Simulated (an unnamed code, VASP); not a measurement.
# YVO4 (Wakefieldite-(Y)) in two plane-wave programs

One calculation is typed for both programs; each brings its own data sets. How far apart do they land? Of the first pair: The structure shown is the start of the unnamed-code relaxation below; VASP solves that cell, so the two are compared at the walk's first step.

Calculated with the unnamed code; plane waves, with VASP 6.6.1 beside it; r2SCAN.

### 1. Set-up

The structure is tetragonal, space group I4_1/amd (No. 141). The conventional cell has a = 7.118 Å, b = 7.118 Å, c = 6.289 Å, α = 90.00°, β = 90.00°, γ = 90.00°. Y has 8 O at 2.30 to 2.43 Å nearest. Nearest to V lie 4 O at 1.71 Å. Nearest to O lie 1 V at 1.71 Å and 2 Y at 2.30 to 2.43 Å. Farther neighbours and most contacts between anions are not listed.

Coordinates:

```
Y V O
1.0
    -3.55915    3.55915    3.14465
     3.55915   -3.55915    3.14465
     3.55915    3.55915   -3.14465
Y V O
2 2 8
Direct
  0.75000 0.25000 0.50000
  0.00000 0.00000 0.00000
  0.50000 0.50000 0.00000
  0.25000 0.75000 0.50000
  0.51000 0.32580 0.18420
  0.07580 0.39160 0.31580
  0.14160 0.32580 0.81580
  0.07580 0.76000 0.68420
  0.24000 0.92420 0.31580
  0.67420 0.49000 0.81580
  0.60840 0.92420 0.68420
  0.67420 0.85840 0.18420
```

### 2. The unnamed code: relaxation, r2SCAN

The unnamed code runs on its default PAW (the set named soft_2) files.

The two programs are compared at the cell with which this relaxation starts, whose forces are those of its first step.

Input file input.yaml:

```yaml
crystal:
  lattice:
    - [-3.55915, 3.55915, 3.14465]
    - [3.55915, -3.55915, 3.14465]
    - [3.55915, 3.55915, -3.14465]
  atoms:
    - { symbol: "Y", position: [0.75, 0.25, 0.5] }
    - { symbol: "Y", position: [0.0, 0.0, 0.0] }
    - { symbol: V, position: [0.5, 0.5, 0.0] }
    - { symbol: V, position: [0.25, 0.75, 0.5] }
    - { symbol: O, position: [0.51, 0.3258, 0.1842] }
    - { symbol: O, position: [0.0758, 0.3916, 0.3158] }
    - { symbol: O, position: [0.1416, 0.3258, 0.8158] }
    - { symbol: O, position: [0.0758, 0.76, 0.6842] }
    - { symbol: O, position: [0.24, 0.9242, 0.3158] }
    - { symbol: O, position: [0.6742, 0.49, 0.8158] }
    - { symbol: O, position: [0.6084, 0.9242, 0.6842] }
    - { symbol: O, position: [0.6742, 0.8584, 0.1842] }
kpoints:
  mp_grid: { grid: [6, 6, 6] }
hamiltonian:
  xc: r2scan
scf:
  occupations: { method: fermi_dirac, width: 0.02 }
relax:
  f_tol: 0.003
  max_steps: 90
  cell: { p_target: 19.91, stress_tol: 0.01 }
basis:
  ecutwfc: 650.0
```

The run is started by

```console
dft run input.yaml --threads 3 --pin off --max-ram 92160MiB --backend cuda --events-out ev --progress --plain --runs-dir out --devices 1 --max-vram 13GiB
```

Numbers of over 12 decimals in the logs are rounded to 6 here.

What it wrote:

```text
GPUs: using 1 of 1 available (devices: 1).
Engine: dft, x86_64-unknown-linux-gnu
Pseudopotentials: kind: paw
Pseudopotential: Y, paw, valence charge 11, recommended cutoff 500 eV (meta_gga), Y.paw
Pseudopotential: V, paw, valence charge 13, recommended cutoff 500 eV (meta_gga), V.paw
Pseudopotential: O, paw, valence charge 6, recommended cutoff 500 eV (meta_gga), O.paw
Functional definition: r2SCAN
  parameter k0 = 0.174
  parameter k1 = 0.065
  parameter a1 = 4.9479
  exchange = r2scan_x(k0 = k0, k1 = k1, a1 = a1)
  correlation = r2scan_c
device memory: the entry about to start is reckoned to put 4.2 GiB on a device that reports 38.6 GiB free (of which the cap on the GPU budget leaves the run 13.0 GiB)
GPU FFT provider: cuFFT
GPU libraries: cuBLAS 13.8.2, cuFFT 12.4.0, cuSOLVER 12.3.4
Crystal: 12 atoms, lattice volume = 159.340 Å³
Basis set: ecut = 650 eV, 6025 PW (Γ), exchange–correlation on 200×200×200 points (64 copies of the dense FFT grid, shifted against one another)
Bands: 60, of which v1, the nominal top of the filled ones, is band 48 counted from 1 (47 counted from 0)
Symmetry: 16 space group operations
Space group: I41/amd (ITA 141), of the structure as read, at distance tolerance 5.4e-5 Å
k-points: 30 of 216
Non-local potential: Y, projectors of the file, l = 0: 3, l = 1: 2, l = 2: 2, l = 3: 1
Non-local potential: V, projectors of the file, l = 0: 3, l = 1: 2, l = 2: 3, l = 3: 1
Non-local potential: O, projectors of the file, l = 0: 2, l = 1: 2, l = 2: 1
PAW form: soft (Blöchl's): semilocal exchange-correlation on the pseudo side does not see the compensation charge
PAW frozen core: Y, regenerated for the run's functional (the file was generated under x = pbe(κ = 0.804, μ = 0.219515), c = pbe(β = 0.066725))
PAW frozen core: V, regenerated for the run's functional (the file was generated under x = pbe(κ = 0.804, μ = 0.219515), c = pbe(β = 0.066725))
PAW frozen core: O, regenerated for the run's functional (the file was generated under x = pbe(κ = 0.804, μ = 0.219515), c = pbe(β = 0.066725))
PAW one-centre angular grid: Y, 590 points (default); XC on 160 Gauss nodes
PAW one-centre angular grid: V, 590 points (default); XC on 160 Gauss nodes
PAW one-centre angular grid: O, 302 points (default); XC on 160 Gauss nodes
Initial density: superposition of atomic densities (neutral atoms: chi_scale 0, normalization atom), corrected by the library's trained network
Initial wavefunctions: pseudopotential atomic-orbital guess
GPU buffer pool allocated for 125000 grid points (all kernels)
GPU transforms: local potential and band sums: pruned to the plane-wave sphere, on 50×50×50
Functional: x = r2scan, c = r2scan; τ floored in thin density (d = 2e-4 eV/Å³)
SCF iter   1: F=—  HF=-18120.991135 eV  |F-HF|=—  |Δ(HF+E_count)|=         —  Δρ=2.55e-2  dr2=1.29e0  dr2_τ=7.32e-1  ethr=1.77e-3  ⟨swp⟩=5.4  Hψ=6093  notcnv=0
preconditioner: auto → Resta (q_TF=auto, 2.507 Å⁻¹)  ε∞=4.4  [insulator: Δε(μ)=3.796 eV  Ē_g=13.904 eV  σ=0.020 eV  W_gap=1.00  n_scr=46 (ndim 8)  ℏωp=25.6 eV  f_vac=0.071  D(μ)=0.00/eV (n_scr^D=0)  ε∞_Penn≈4.4]
SCF iter   2: F=—  HF=-18121.197939 eV  |F-HF|=—  |Δ(HF+E_count)|=   2.07e-1  Δρ=2.61e-2  dr2=1.17e0  dr2_τ=1.11e-1  ethr=1.34e-3  ⟨swp⟩=3.0  Hψ=3610  notcnv=0  defer=233
SCF iter   3: F=—  HF=-18121.054425 eV  |F-HF|=—  |Δ(HF+E_count)|=   1.44e-1  Δρ=4.37e-3  dr2=2.06e-2  dr2_τ=1.05e-3  ethr=1.22e-3  ⟨swp⟩=2.0  Hψ=2397  notcnv=0  defer=83
automatic band count: iteration 3 solves 55 bands in place of 60: the levels show a gap, and the empty bands left out lie too high to hold charge; the band table lists the bands solved (type scf.n_extra_bands for more)
SCF iter   4: F=—  HF=-18121.055432 eV  |F-HF|=—  |Δ(HF+E_count)|=   1.01e-3  Δρ=3.69e-3  dr2=2.56e-2  dr2_τ=1.12e-3  ethr=2.14e-5  ⟨swp⟩=2.1  Hψ=3101  notcnv=0  defer=83
SCF iter   5: F=—  HF=-18121.052570 eV  |F-HF|=—  |Δ(HF+E_count)|=   2.86e-3  Δρ=4.77e-4  dr2=3.73e-4  dr2_τ=1.25e-5  ethr=2.14e-5  ⟨swp⟩=2.0  Hψ=2396  notcnv=0  defer=83
SCF iter   6: F=—  HF=-18121.052018 eV  |F-HF|=—  |Δ(HF+E_count)|=   5.52e-4  Δρ=3.10e-4  dr2=1.96e-4  dr2_τ=6.41e-6  ethr=3.88e-7  ⟨swp⟩=2.1  Hψ=2730  notcnv=0  defer=83
SCF iter   7: F=—  HF=-18121.052160 eV  |F-HF|=—  |Δ(HF+E_count)|=   1.41e-4  Δρ=1.21e-4  dr2=3.03e-5  dr2_τ=3.70e-7  ethr=2.04e-7  ⟨swp⟩=2.0  Hψ=1819  notcnv=0  defer=83
SCF iter   8: F=—  HF=-18121.052216 eV  |F-HF|=—  |Δ(HF+E_count)|=   5.58e-5  Δρ=1.62e-5  dr2=5.56e-7  dr2_τ=5.82e-9  ethr=3.16e-8  ⟨swp⟩=2.0  Hψ=1896  notcnv=0  defer=83
SCF iter   9: F=-18121.052215 eV  HF=-18121.052215 eV  |F-HF|=1.95e-8  |Δ(HF+E_count)|=   4.49e-8  Δρ=3.42e-6  dr2=2.42e-8  dr2_τ=3.82e-10  ethr=1.04e-10  ⟨swp⟩=4.0  Hψ=5343  notcnv=0
SCF 1 converged in 9 iterations: F = -18121.052215 eV  dr2 = 2.42e-8
  greatest PAW one-centre occupation: 1.000 electrons in one spin orbital (limit 2), on the V atom at site 3 (counted from 0), in its partial waves of l = 0
[...]
SCF iter   4: F=—  HF=-18120.129115 eV  |F-HF|=—  |Δ(HF+E_count)|=   1.48e-8  Δρ=2.22e-6  dr2=1.38e-8  dr2_τ=2.76e-10  ethr=8.65e-11  ⟨swp⟩=2.2  Hψ=2004  notcnv=0
[...]
device memory: the entry about to start is reckoned to put 4.0 GiB on a device that reports 55.1 GiB free (of which the cap on the GPU budget leaves the run 13.0 GiB)
GPU FFT provider: cuFFT
GPU libraries: cuBLAS 13.8.2, cuFFT 12.4.0, cuSOLVER 12.3.4
GPU buffer pool allocated for 110592 grid points (all kernels)
GPU transforms: local potential and band sums: pruned to the plane-wave sphere, on 48×48×48
iter 1 solved again at ethr=3.65e-8 eV; its pass at ethr=3.10e-3 eV (dr2=3.50e-5 eV) is discarded
SCF iter   1: F=—  HF=-18120.128399 eV  |F-HF|=—  |Δ(HF+E_count)|=         —  Δρ=8.55e-7  dr2=9.13e-10  dr2_τ=3.09e-10  ethr=3.65e-8  ⟨swp⟩=3.9  Hψ=11879  notcnv=0
eigensolver tolerance schedule: the retry pair's looser diagonalisation over-reported the residual by 38349.95 of it (diagonalisation noise at 0.82 of the residual, at the tolerance the schedule requests for it); recorded, not acted on — ethr = c·dr2/N_el stays at c = 1.0e-1
SCF iter   2: F=—  HF=-18120.129104 eV  |F-HF|=—  |Δ(HF+E_count)|=   7.05e-4  Δρ=6.21e-7  dr2=7.79e-10  dr2_τ=6.08e-11  ethr=1.00e-12  ⟨swp⟩=3.0  Hψ=4124  notcnv=0
SCF iter   3: F=—  HF=-18120.129104 eV  |F-HF|=—  |Δ(HF+E_count)|=  2.91e-11  Δρ=5.49e-7  dr2=5.54e-10  dr2_τ=3.04e-11  ethr=1.00e-12  ⟨swp⟩=2.2  Hψ=2767  notcnv=0
SCF iter   4: F=—  HF=-18120.129104 eV  |F-HF|=—  |Δ(HF+E_count)|=  2.55e-11  Δρ=3.97e-7  dr2=2.25e-10  dr2_τ=3.20e-11  ethr=1.00e-12  ⟨swp⟩=2.6  Hψ=2796  notcnv=0
SCF iter   5: F=—  HF=-18120.129104 eV  |F-HF|=—  |Δ(HF+E_count)|=  1.82e-11  Δρ=1.18e-7  dr2=6.68e-12  dr2_τ=2.74e-12  ethr=1.00e-12  ⟨swp⟩=1.0  Hψ=1800  notcnv=0
SCF iter   6: F=-18120.129104 eV  HF=-18120.129104 eV  |F-HF|=0.00e0  |Δ(HF+E_count)|=  3.64e-12  Δρ=6.95e-8  dr2=3.14e-12  dr2_τ=7.18e-13  ethr=1.00e-12  ⟨swp⟩=5.2  Hψ=6224  notcnv=0
SCF 10 converged in 6 iterations: F = -18120.129104 eV  dr2 = 3.14e-12
relax step  10: F+E_penalty+E_count = -18120.12910437 eV  Δ(F+E_penalty+E_count) = +1.044e-5 eV  max|allowed force component| = 1.230e-5 eV/Å  Δτ_max = 0.0000 Å  P = +19.910 GPa  Ω = 143.037 Å³  stress off target by 3.54e-4 GPa  SCF on the basis re-selected at this cell (its energy is not comparable with the rows above)  (6 SCF iters)
basis re-selected at this cell: Δ(F+E_penalty+E_count) = +1.044e-5 eV, ΔP = +0.000 GPa vs the last step (what re-selecting the basis moved, of the pressure what is left beyond the Pulay correction that the steps carried, after the strain that the cell walked since its last selection, with what the two solves' SCF thresholds leave and, on support functions, any second-order correction that the steps lacked; it is no m [...]
SCF converged after 6 iterations
Free energy (F): -18120.129104 eV
Harris-Foulkes:  -18120.129104 eV  (|F-HF|=0.00e0)
Internal energy: -18120.129104 eV  (E = F + TS)
E sigma→0 (E₀):  -18120.129104 eV
Fermi energy:    8.965791 eV
--- Per-component energies (eV) ---
  E_band       = -812.557483
  E_kinetic    = 2722.390067
  E_local      = -6862.384503  (includes V_loc(G=0)·N_el)
  E_nonlocal   = 376.986723
  E_hartree    = 2659.625800
  E_xc         = -1187.649845
  E_vxc        = -1675.270205  (∫ρ·V_xc dr)
  E_paw        = -9202.946827  (= ΣΔE_a)
  E_vpaw       = -798.352394  (= ΣTr[D̂ρ^β])
  E_aug_tail   = 0.003680  (compensation charges beyond the density's cutoff)
  E_vtau       = 104.817466  (kinetic-family band-sum trace: ∫τ·v_τ [+ j·A + Jᵃ·Aᵃ] dr)
  E_ewald      = -6625.059205
  E_core_change = -1.094996  (= ΣΔE_core)
  E_smearing   = -0.000000  (= −TS)
  E_closure    = 0.000000  (closes the sum)
  Σ components = -18120.129104   (vs F -18120.129104, Δ=0.00e0)
--- Forces (eV/Å), atoms counted from 1 ---
  atom   1  Y     -0.00000000     0.00000000     0.00000000
  atom   2  Y      0.00000000    -0.00000000     0.00000000
  atom   3  V      0.00000000     0.00000000     0.00000000
  atom   4  V      0.00000000     0.00000000     0.00000000
  atom   5  O      0.00000000    -0.00001230     0.00000293
  atom   6  O      0.00001230     0.00000000     0.00000293
  atom   7  O      0.00000000     0.00001230     0.00000293
  atom   8  O     -0.00001230     0.00000000     0.00000293
  atom   9  O      0.00000000     0.00001230    -0.00000293
  atom  10  O      0.00001230     0.00000000    -0.00000293
  atom  11  O      0.00000000    -0.00001230    -0.00000293
  atom  12  O     -0.00001230     0.00000000    -0.00000293
  max |Σ_I F_I| component: 1.90e-17 eV/Å
--- Stress (GPa, compression-positive) ---
       19.909763       0.000000       0.000000
        0.000000      19.909763      -0.000000
        0.000000       0.000000      19.909646
  P = ⅓ Tr σ = 19.9097 GPa (199.097 kbar)
--- Band table (eV; the first three rows and the last of 30) ---
  k-point 0: bands = [... 44 lower, 6.7771, 6.8957, 6.8957, 7.2052, 10.6953, 11.6065, 11.7245, 11.7537, ... 8 higher]
  k-point 1: bands = [... 44 lower, 6.7037, 6.7106, 6.8753, 7.1383, 10.8344, 11.5995, 11.6929, 11.7869, ... 8 higher]
  k-point 2: bands = [... 44 lower, 6.4239, 6.5413, 6.8278, 6.9629, 11.1809, 11.5877, 11.5893, 11.8476, ... 8 higher]
  k-point 29: bands = [... 44 lower, 6.2822, 6.2822, 6.7030, 6.7030, 11.5947, 11.5947, 11.8581, 11.8581, ... 8 higher]
--- Relaxed structure (8 steps of the walk, 8 accepted, 2 SCFs on fresh bases) ---
  F+E_penalty+E_count = -18120.12910437 eV   max|allowed force component| = 1.230e-5 eV/Å   (the final SCF, on the basis selected at the relaxed cell)
  cell:  # Å, volume = 143.0371 Å³
    - [-3.420524, 3.420524, 3.056351]
    - [3.420524, -3.420524, 3.056351]
    - [3.420524, 3.420524, -3.056351]
  atoms:
    - { symbol: Y, position: [0.750000, 0.250000, 0.500000] }
    - { symbol: Y, position: [3.0622848863406353e-19, 3.36690879162295e-19, 2.8431564493014974e-19] }
    - { symbol: V, position: [0.500000, 0.500000, 2.843156449301482e-19] }
    - { symbol: V, position: [0.250000, 0.75, 0.500000] }
    - { symbol: O, position: [0.512543, 0.324427, 0.188116] }
    - { symbol: O, position: [0.074427, 0.386311, 0.311884] }
    - { symbol: O, position: [0.136311, 0.324427, 0.811884] }
    - { symbol: O, position: [0.074427, 0.762543, 0.688116] }
    - { symbol: O, position: [0.237457, 0.925573, 0.311884] }
    - { symbol: O, position: [0.675573, 0.487457, 0.811884] }
    - { symbol: O, position: [0.613689, 0.925573, 0.688116] }
    - { symbol: O, position: [0.675573, 0.863689, 0.188116] }
```

Wall time 51 s (1 × NVIDIA H100 80GB HBM3 (shared by up to 6 runs) with 3 threads of AMD EPYC 7R13 (Zen 3), shared host); peak memory 1.1 GiB.

(Continued in part 2 of 2.)

[Lines on the potential files, build, host, timing and source positions are cut from VASP's logs without a mark.]

[Logs are printed without paths, hosts, clocks, repeated set-up lines and the standing remarks that a program may print on its own settings, such as how far it seeks lower states.]

[Hosts, paths, dates, database ids (printed as entryN), source tags and the programs' standing remarks are cut or masked in the printed files.]

[VASP runs that did not converge can be left out without a line of their own.]
